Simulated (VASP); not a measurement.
# LaBRh3 (Pm-3m) in VASP: single point with r2SCAN

Aim: the single point of LaBRh3 with r2SCAN.

All numbers are computed with VASP 6.6.1; they aren't measurements. Logs are shortened: lines on timing, memory, paths and dates and some standing lists are left out, and cuts for length are marked.

## Step 1: The cell of the first run

Symmetry: Pm-3m, No. 221, cubic system. Conventional cell: a = 4.308 Å, b = 4.308 Å, c = 4.308 Å, α = 90.00°, β = 90.00°, γ = 90.00°. Rh (site symmetry 4/mmm) has 2 B at 2.15 Å within 2.8 Å. Within 4.0 Å of La (site symmetry m-3m) lie 12 Rh at 3.05 Å and 8 B at 3.73 Å. B (site symmetry m-3m) has 6 Rh at 2.15 Å within 2.8 Å.

## Step 2: Single point, r2SCAN

POSCAR reads:

```
LaBRh3
1.0
    4.3076850000      0.0000000000      0.0000000000
    0.0000000000      4.3076850000      0.0000000000
    0.0000000000      0.0000000000      4.3076850000
Rh La B
3 1 1
Direct
    0.0000000000      0.5000000000      0.5000000000
    0.5000000000      0.0000000000      0.5000000000
    0.5000000000      0.5000000000      0.0000000000
    0.0000000000      0.0000000000      0.0000000000
    0.5000000000      0.5000000000      0.5000000000
```

INCAR.step1 reads:

```
SYSTEM = LaBRh3
PREC     = Accurate       ! precision mode
ENCUT    = 550            ! plane-wave cutoff, eV
ISMEAR   = 1              ! smearing method
SIGMA    = 0.0229         ! smearing width, eV
LREAL    = .False.        ! projectors in reciprocal space
LASPH    = .True.         ! aspherical terms in the spheres
NELM     = 200            ! most SCF steps
NBANDS   = 38             ! bands
GGA      = PE             ! functional
ALGO     = Normal         ! electronic algorithm
EDIFF    = 1E-5           ! SCF threshold, eV
LWAVE    = .True.         ! write WAVECAR
LCHARG   = .False.        ! write CHGCAR
GGA_COMPAT= .False.      
LMAXMIX  = 6              ! l up to which the mixer works
```

INCAR.step2 reads:

```
SYSTEM = LaBRh3
PREC     = Accurate       ! precision mode
ENCUT    = 550            ! plane-wave cutoff, eV
EDIFF    = 1E-6           ! SCF threshold, eV
ISMEAR   = 1              ! smearing method
SIGMA    = 0.0229         ! smearing width, eV
LREAL    = .False.        ! projectors in reciprocal space
LASPH    = .True.         ! aspherical terms in the spheres
NELM     = 200            ! most SCF steps
ALGO     = Normal         ! electronic algorithm
ISIF     = 2              ! what is computed and relaxed
LWAVE    = .False.        ! write WAVECAR
LCHARG   = .False.        ! write CHGCAR
METAGGA  = R2SCAN         ! meta-GGA
LMIXTAU  = .True.       
NBANDS   = 38             ! bands
ISTART   = 1            
GGA_COMPAT= .False.      
LMAXMIX  = 6              ! l up to which the mixer works
```

KPOINTS reads:

```
regular mesh
0
Gamma
  6 6 6
  0 0 0
```

Potentials or basis: VASP PAW PBE potentials, release 64 (Rh_pv, La, B).

Command:

```bash
$ cat potpaw_PBE.64/Rh_pv/POTCAR potpaw_PBE.64/La/POTCAR potpaw_PBE.64/B/POTCAR > POTCAR
$ cp INCAR.step1 INCAR
$ mpirun -np 1 vasp_std > vasp.out
$ cp INCAR.step2 INCAR
$ mpirun -np 1 vasp_std > vasp.out
```

OUTCAR:

```text
SYSTEM = LaBRh3
   PREC = Accurate
   ENCUT = 550
   EDIFF = 1E-6
   ISMEAR = 1
   LREAL = .False.
   LASPH = .True.
   NELM = 200
   ISIF = 2
   METAGGA = R2SCAN
   ISTART = 1

 ion  position               nearest neighbor table
   1  0.000  0.500  0.500-   5 2.15   5 2.15   4 3.05   2 3.05   3 3.05   4 3.05   2 3.05   4 3.05
                             4 3.05   2 3.05   3 3.05   3 3.05   3 3.05   2 3.05
   2  0.500  0.000  0.500-   5 2.15   5 2.15   4 3.05   1 3.05   3 3.05   4 3.05   1 3.05   3 3.05
                             3 3.05   3 3.05   1 3.05   4 3.05   4 3.05   1 3.05
   3  0.500  0.500  0.000-   5 2.15   5 2.15   4 3.05   1 3.05   1 3.05   2 3.05   2 3.05   2 3.05
                             4 3.05   2 3.05   1 3.05   4 3.05   1 3.05   4 3.05
   4  0.000  0.000  0.000-   1 3.05   2 3.05   3 3.05   1 3.05   2 3.05   1 3.05   3 3.05   1 3.05
                             2 3.05   3 3.05   2 3.05   3 3.05
   5  0.500  0.500  0.500-   1 2.15   2 2.15   3 2.15   3 2.15   2 2.15   1 2.15

  LATTYP: Found a simple cubic cell.
 ALAT       =     4.3076850000

  Lattice vectors:

 A1 = (   4.3076850000,   0.0000000000,   0.0000000000)
 A2 = (   0.0000000000,   4.3076850000,   0.0000000000)
 A3 = (   0.0000000000,   0.0000000000,   4.3076850000)

Analysis of symmetry for initial positions (statically):
=====================================================================
 Subroutine PRICEL returns:
 Original cell was already a primitive cell.

 Routine SETGRP: Setting up the symmetry group for a
 simple cubic supercell.

 Subroutine GETGRP returns: Found 48 space group operations
 (whereof 48 operations were pure point group operations)
 out of a pool of 48 trial point group operations.

The static configuration has the point symmetry O_h .

Analysis of symmetry for dynamics (positions and initial velocities):
=====================================================================
 Subroutine PRICEL returns:
 Original cell was already a primitive cell.

 Routine SETGRP: Setting up the symmetry group for a
 simple cubic supercell.

 Subroutine GETGRP returns: Found 48 space group operations
 (whereof 48 operations were pure point group operations)
 out of a pool of 48 trial point group operations.

The dynamic configuration has the point symmetry O_h .

 Subroutine INISYM returns: Found 48 space group operations
 (whereof 48 operations are pure point group operations),
 and found     1 'primitive' translations

----------------------------------------------------------------------------------------

                                     Primitive cell
[... 96 lines left out ...]
   IBRION =     -1    ionic relax: 0-MD 1-quasi-New 2-CG
   NFREE  =      0    steps in history (QN), initial steepest desc. (CG)
   ISIF   =      2    stress and relaxation
   ISYM   =      2    0-nonsym 1-usesym 2-fastsym
   POTIM  = 0.5000    time-step for ionic-motion
   TEBEG  =    0.0;   TEEND  =   0.0 temperature during run
   PSTRESS=    0.0 pullay stress
   NELECT =      59.0000    total number of electrons
   NUPDOWN=      -1.0000    fix difference up-down
   EMIN   =  10.00;   EMAX   =-10.00  energy-range for DOS
   EFERMI =   0.00;   METHOD = LEGACY
   ISMEAR =     1;   SIGMA  =   0.02  broadening in eV -4-tet -1-fermi 0-gaus
   EFERMI_NEDOS =   21; number of points for ismear=-14 and -15
   IALGO  =     38    algorithm
   IMIX   =      4    mixing-type and parameters
     AMIX     =   0.40;   BMIX     =  1.00
     AMIX_MAG =   1.60;   BMIX_MAG =  1.00
  volume/ion in A,a.u.               =      15.99       107.88
  Fermi-wavevector in a.u.,A,eV,Ry     =   1.479500  2.795849 29.782058  2.188920
  Thomas-Fermi vector in A             =   2.593650
   LORBIT       =      0    0 simple, 1 ext, 2 COOP (PROOUT), +10 PAW based schemes
   METAGGA = R2SCAN    functional components
   LHFCALC =     F    Hartree Fock is set to
   AEXX    =    0.0000 exact exchange contribution
   IVDW    =     0    specifies the selected vdW correction
   LEPSILON=     F    determine dielectric tensor
   LRPA    =     F    only Hartree local field effects (RPA)
 non-spin polarized calculation
 Methfessel and Paxton  Order N= 1 SIGMA  =   0.02
  energy-cutoff  :      550.00
  volume of cell :       79.93
 maximum number of plane-waves:      2364
 NGX is ok and might be reduce to    36
   NGX = 17   NGY = 17   NGZ = 17

 number of electron      59.0000007 magnetization

 Free energy of the ion-electron system (eV)
  ---------------------------------------------------
  ext. energy  EPLUGINS =         0.00000000
  ---------------------------------------------------
  free energy    TOTEN  =      -113.14783867 eV

  energy without entropy =     -113.14751159  energy(sigma->0) =     -113.14772964

 E-fermi :   9.6913     XC(G=0): -13.2694

 val. band max:        9.6877531572   @ k =   0.5000   0.3333   0.3333
 cond. band min:       9.7053458181   @ k =   0.3333   0.1667   0.1667
 fundamental gap:      0.0175926608
 Fermi energy:         9.6913159685

 k-point     1 :       0.0000    0.0000    0.0000
  band No.  band energies     occupation
      1     -37.8646      2.00000
      2     -37.8646      2.00000
      3     -37.8646      2.00000
      4     -37.4388      2.00000
      5     -37.4388      2.00000
      6     -37.4388      2.00000
[... 809 lines left out ...]
     37      13.5512      0.00000
     38      13.5512      0.00000

------------------------ aborting loop because EDIFF is reached ----------------------------------------

  FORCE on cell =-STRESS in cart. coord.  units (eV):
  Direction    XX          YY          ZZ          XY          YZ          ZX
  --------------------------------------------------------------------------------------
  -------------------------------------------------------------------------------------
  Total       -2.7847932     -2.7847932     -2.7847932      0.0000000     -0.0000000      0.0000000
  in kB      -55.8176719    -55.8176719    -55.8176719      0.0000000     -0.0000000      0.0000000
  external PRESSURE =     -55.8176719 kB  Pullay stress =       0.0000000 kB

 VOLUME and BASIS-vectors are now :
 -----------------------------------------------------------------------------
  energy-cutoff  :      550.00
  volume of cell :       79.93
      direct lattice vectors                 reciprocal lattice vectors
     4.307685000  0.000000000  0.000000000     0.232143251  0.000000000  0.000000000
     0.000000000  4.307685000  0.000000000     0.000000000  0.232143251  0.000000000
     0.000000000  0.000000000  4.307685000     0.000000000  0.000000000  0.232143251

 POSITION                                       TOTAL-FORCE (eV/Angst)
 -----------------------------------------------------------------------------------
      0.00000      2.15384      2.15384         0.000000      0.000000      0.000000
      2.15384      0.00000      2.15384         0.000000      0.000000      0.000000
      2.15384      2.15384      0.00000         0.000000      0.000000      0.000000
      0.00000      0.00000      0.00000         0.000000      0.000000      0.000000
      2.15384      2.15384      2.15384         0.000000      0.000000      0.000000
 -----------------------------------------------------------------------------------
    total drift:                                0.000000      0.000000      0.000000

  FREE ENERGIE OF THE ION-ELECTRON SYSTEM (eV)
  ---------------------------------------------------
  free  energy   TOTEN  =      -113.1478386661 eV

  energy  without entropy=     -113.1475115884  energy(sigma->0) =     -113.14772964
```

OSZICAR.step1:

```text
N       E                     dE             d eps       ncg     rms          rms(c)
DAV:   1     0.643665285225E+03    0.64367E+03   -0.32486E+04  2006   0.247E+03
DAV:   2     0.404191646248E+02   -0.60325E+03   -0.57066E+03  1552   0.534E+02
DAV:   3    -0.333512346014E+02   -0.73770E+02   -0.67063E+02  1988   0.154E+02
DAV:   4    -0.393741655998E+02   -0.60229E+01   -0.58540E+01  2760   0.467E+01
DAV:   5    -0.395858673723E+02   -0.21170E+00   -0.21071E+00  2184   0.638E+00    0.190E+01
DAV:   6    -0.380084476581E+02    0.15774E+01   -0.43378E+01  2208   0.390E+01    0.875E+00
DAV:   7    -0.367965794695E+02    0.12119E+01   -0.95894E+00  2348   0.200E+01    0.393E+00
DAV:   8    -0.367897028267E+02    0.68766E-02   -0.54103E-01  2602   0.415E+00    0.156E+00
DAV:   9    -0.367809299842E+02    0.87728E-02   -0.58518E-02  2244   0.165E+00    0.444E-01
DAV:  10    -0.367828495694E+02   -0.19196E-02   -0.84685E-03  2472   0.550E-01    0.140E-01
DAV:  11    -0.367834471842E+02   -0.59761E-03   -0.22992E-03  2336   0.214E-01    0.790E-02
DAV:  12    -0.367836315484E+02   -0.18436E-03   -0.60638E-04  2394   0.132E-01    0.401E-02
DAV:  13    -0.367836310870E+02    0.46136E-06   -0.25658E-04  2288   0.108E-01    0.135E-02
DAV:  14    -0.367836331504E+02   -0.20634E-05   -0.13397E-05  1432   0.349E-02
   1 F= -.36783633E+02 E0= -.36783301E+02  d E =-.997640E-03
```

Run time: 4.2 min. Hardware: 1 thread of Intel Xeon 8481C, shared host; peak memory 0.27 GiB.

What came out:

| Item | Value |
| --- | --- |
| Free energy | -113.1478 eV |
| Pressure | -5.6 GPa |
| Band gap on the k mesh | zero (an odd number of electrons rules out a gap without spin polarisation) |

Caveat: the cell stands under tension; the PAW data sets were made with another functional, which shifts forces and pressure a little; spin-orbit coupling is left out, which moves the levels of the heavy elements.
